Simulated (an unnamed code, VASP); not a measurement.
# AlGa8N9 (Al0.1Ga0.9N, wurtzite): VASP beside the unnamed code, part 2 of 2

Aim: how closely do two programs agree when they are given the same cell, functional and k mesh? The cell is invented: As first built, before any earlier steps moved the atoms or strained the cell (in the runner's words): 3x3x2 conventional cells of the GaN type (72 atoms: 36 N, 4 Al, 32 Ga); Ga/Al share their sites, the best of 600 random draws by like-pair counts in two shells; start lattice by linear mixing of the end members' cells; atoms moved at random by 0.02 A. It may not be a known or stable phase. The structure shown is the end of the unnamed-code relaxation below.

VASP 6.6.1 and the unnamed code.

So far: The structure; the unnamed code: relaxation, PBE.

## (3) VASP: single point, PBE

Level of this step: PBE; plane waves and PAW (N, Al, Ga_d); invented cell (VASP).

The same cell, functional and mesh now go to VASP, with its own data sets.

Lines of VASP's logs that name or quote its potential files are left out.

File INCAR:

```
SYSTEM = AlGa8N9
PREC = Accurate
ENCUT = 600
EDIFF = 1E-06
NELM = 120
ISMEAR = 0
SIGMA = 0.01
LREAL = Auto
ALGO = Normal
GGA = PE
NBANDS = 360
LORBIT = 11
LWAVE = .FALSE.
LCHARG = .FALSE.
ISIF = 2
LASPH = .TRUE.
GGA_COMPAT = .FALSE.
EFERMI = MIDGAP
KPAR = 8
```

File POSCAR:

```
AlGa8N9
1.0
    9.6185090000      0.0003770000      0.0001300000
   -4.8089340000      8.3297400000      0.0001400000
    0.0001470000      0.0002520000     10.4357250000
N Al Ga
36 4 32
Direct
    0.1113000000      0.2224500000      0.1868100000
    0.2218700000      0.1107600000      0.4379200000
    0.1140300000      0.2278400000      0.6892900000
    0.2223900000      0.1109500000      0.9375400000
    0.1116200000      0.5557600000      0.1870900000
    0.2226500000      0.4444400000      0.4372900000
    0.1139900000      0.5525200000      0.6889500000
    0.2223100000      0.4443700000      0.9319100000
    0.1110200000      0.8882900000      0.1871800000
    0.2280100000      0.7805500000      0.4400700000
    0.1055500000      0.8858600000      0.6893000000
    0.2227200000      0.7778900000      0.9364000000
    0.4447700000      0.2220400000      0.1881300000
    0.5525400000      0.1048600000      0.4395100000
    0.4446500000      0.2222600000      0.6875200000
    0.5554600000      0.1106400000      0.9367400000
    0.4446300000      0.5561200000      0.1861700000
    0.5554800000      0.4449200000      0.4383800000
    0.4415400000      0.5582900000      0.6908200000
    0.5555600000      0.4442800000      0.9374400000
    0.4446400000      0.8884300000      0.1865900000
    0.5529800000      0.7803400000      0.4394900000
    0.4474700000      0.8858700000      0.6835500000
    0.5554100000      0.7779500000      0.9308000000
    0.7775400000      0.2219000000      0.1880900000
    0.8889800000      0.1102800000      0.4381800000
    0.7780700000      0.2222000000      0.6873300000
    0.8888900000      0.1109600000      0.9373700000
    0.7779600000      0.5558000000      0.1868900000
    0.8891900000      0.4446700000      0.4380400000
    0.7806600000      0.5609900000      0.6893300000
    0.8890000000      0.4442800000      0.9375400000
    0.7771700000      0.8881500000      0.1862100000
    0.8888300000      0.7779700000      0.4375500000
    0.7749100000      0.8829300000      0.6909700000
    0.8890500000      0.7777500000      0.9319800000
    0.2231900000      0.4451400000      0.7484100000
    0.4448000000      0.8884800000      0.4996300000
    0.5552100000      0.7773100000      0.7470500000
    0.8881900000      0.7777500000      0.7485300000
    0.1116800000      0.2231300000      0.9978700000
    0.2219500000      0.1108200000      0.2489300000
    0.1114500000      0.2225700000      0.5000900000
    0.2215100000      0.1109100000      0.7489700000
    0.1119300000      0.5553200000      0.9978300000
    0.2226600000      0.4445500000      0.2488200000
    0.1122300000      0.5560100000      0.4999200000
    0.1104100000      0.8880800000      0.9978900000
    0.2228700000      0.7778900000      0.2499500000
    0.1114100000      0.8884500000      0.4999800000
    0.2232800000      0.7773400000      0.7475800000
    0.4447000000      0.2219600000      0.9990500000
    0.5552000000      0.1100600000      0.2500400000
    0.4445500000      0.2213100000      0.4989400000
    0.5552100000      0.1092200000      0.7479600000
    0.4442000000      0.5563900000      0.9966800000
    0.5556600000      0.4449300000      0.2489000000
    0.4442100000      0.5565700000      0.5009100000
    0.5556000000      0.4459600000      0.7488400000
    0.4450000000      0.8882000000      0.9978200000
    0.5554900000      0.7777300000      0.2498800000
    0.7775600000      0.2219100000      0.9990200000
    0.8889400000      0.1104400000      0.2488700000
    0.7769900000      0.2212400000      0.4988900000
    0.8890300000      0.1101000000      0.7487900000
    0.7783500000      0.5564500000      0.9979200000
    0.8891600000      0.4447000000      0.2489200000
    0.7781000000      0.5560000000      0.5002000000
    0.8898400000      0.4451600000      0.7488800000
    0.7769100000      0.8876000000      0.9967000000
    0.8887400000      0.7777700000      0.2489100000
    0.7767100000      0.8880500000      0.5009300000
```

File KPOINTS:

```
Automatic mesh
0
Gamma
2 2 2
0 0 0
```

PAW data sets: N, Al and Ga_d (PBE family, release 64).

On the command line:

```console
$ mpirun -np 8 vasp_std
```

Numbers of over 12 decimals in the logs are rounded to 6 here.

The program printed:

```text
[banner, memory and clock lines left out]
running    8 mpi-ranks, on    1 nodes
[...]
|                                                                             |
|           W    W    AA    RRRRR   N    N  II  N    N   GGGG   !!!           |
|           W    W   A  A   R    R  NN   N  II  NN   N  G    G  !!!           |
|           W    W  A    A  R    R  N N  N  II  N N  N  G       !!!           |
|           W WW W  AAAAAA  RRRRR   N  N N  II  N  N N  G  GGG   !            |
|           WW  WW  A    A  R   R   N   NN  II  N   NN  G    G                |
|           W    W  A    A  R    R  N    N  II  N    N   GGGG   !!!           |
|                                                                             |
|     For optimal performance we recommend to set                             |
|       NCORE = 2 up to number-of-cores-per-socket                            |
|     NCORE specifies how many cores store one orbital (NPAR=cpu/NCORE).      |
|     This setting can greatly improve the performance of VASP for DFT.       |
|     The default, NCORE=1 might be grossly inefficient on modern             |
|     multi-core architectures or massively parallel machines. Do your        |
|     Unfortunately you need to use the default for GW and RPA                |
|     calculations (for HF NCORE is supported but not extensively tested      |
|     yet).                                                                   |
|                                                                             |

 LDA part: xc-table for (Slater+PW92), standard interpolation
 POSCAR, INCAR and KPOINTS ok, starting setup
[...]
entering main loop
       N       E                     dE             d eps       ncg     rms          rms(c)
DAV:   1     0.124011911907E+05    0.12401E+05   -0.22880E+05  5768   0.331E+03
DAV:   2     0.284313704686E+04   -0.95581E+04   -0.90846E+04  5760   0.972E+02
DAV:   3    -0.184170039444E+02   -0.28616E+04   -0.26679E+04  6856   0.344E+02
DAV:   4    -0.462461780435E+03   -0.44404E+03   -0.43100E+03  6320   0.132E+02
[...]
DAV:  17    -0.448640115661E+03   -0.27918E-05   -0.79847E-05  7632   0.358E-02    0.647E-03
DAV:  18    -0.448640118822E+03   -0.31608E-05   -0.32158E-05  7528   0.251E-02    0.438E-03
DAV:  19    -0.448640119073E+03   -0.25141E-06   -0.53054E-06  5224   0.279E-02
   1 F= -.44864012E+03 E0= -.44864012E+03  d E =0.000000E+00
```

Hardware: 8 MPI ranks of Intel Xeon 6975P-C (Granite Rapids), shared host.

Parts of OUTCAR (step 3):

```text
 POSITION                                       TOTAL-FORCE (eV/Angst)
 -----------------------------------------------------------------------------------
      0.00082      1.85304      1.94954         0.000675      0.000488      0.002718
      1.60149      0.92280      4.57006         0.000546      0.000084      0.003224
      0.00123      1.89806      7.19329         0.000712      0.019585      0.006819
      1.60565      0.92450      9.78395        -0.000147     -0.000219      0.003902
     -1.59897      4.62943      1.95251        -0.000108     -0.000297      0.004613
      0.00434      3.70226      4.56353        -0.000009     -0.000710      0.001760
     -1.56052      4.60256      7.18978         0.019457     -0.010705      0.007572
      0.00148      3.70181      9.72525         0.000136     -0.000328     -0.020416
     -3.20385      7.39931      1.95350        -0.001420     -0.000459      0.003070
     -1.56043      6.50198      4.59259         0.016849      0.010575      0.009539
     -3.24471      7.37920      7.19348        -0.017891     -0.011073      0.007248
     -1.59845      6.47994      9.77215         0.000170      0.000656      0.002758
      3.21028      1.84975      1.96336        -0.000334      0.000020      0.004362
      4.81041      0.87378      4.58669         0.000230     -0.019917      0.008826
[...]
-----------------------------------------------------------------------------------
    total drift:                               -0.004151      0.004074     -0.025542

  FREE ENERGIE OF THE ION-ELECTRON SYSTEM (eV)
  ---------------------------------------------------
  free  energy   TOTEN  =      -448.6401190733 eV

  energy  without entropy=     -448.6401190733  energy(sigma->0) =     -448.64011907
```

The run ends at a pressure of 0.15 GPa, with forces up to 0.028 eV/Å.

## (4) Side by side

Known differences besides the potentials themselves: fixed occupations in the unnamed code, narrow Gaussian smearing in VASP; the cutoff is 350 eV in the unnamed code and 600 eV in VASP (PREC = Accurate, projectors in real space); the unnamed code's log warns that its cutoff lies below the recommended one. Total energies have different zeros and are not compared.

The two programs side by side:

```
              quantity  unnamed  VASP  difference
        pressure (GPa)   -0.04   0.15       -0.20
gap on the k mesh (eV)   1.935  1.952      -0.018
```

The largest component of a force difference here is 21 meV/Å. A gap on the mesh is an upper bound, since the band edges may lie between its points.

## (5) What came out

```yaml
difference_in_gap_on_the_k_mesh_single_point_pbe: -0.018 eV
r_m_s_force_difference_single_point_pbe: 6.0 meV/Å
```

The r.m.s. force difference is 6.0 meV/Å (single point, PBE), within the 12 meV/Å picked in this series as the mark of a large difference. How closely two codes agree says nothing of how well the functional describes the real material.

[Lines on the potential files, build, host, timing and source positions are cut from VASP's logs without a mark.]

[Logs are printed without paths, hosts, clocks, repeated set-up lines and the standing remarks that a program may print on its own settings, such as how far it seeks lower states.]

[Hosts, paths, dates, database ids (printed as entryN), source tags and the programs' standing remarks are cut or masked in the printed files.]

[VASP runs that did not converge can be left out without a line of their own.]
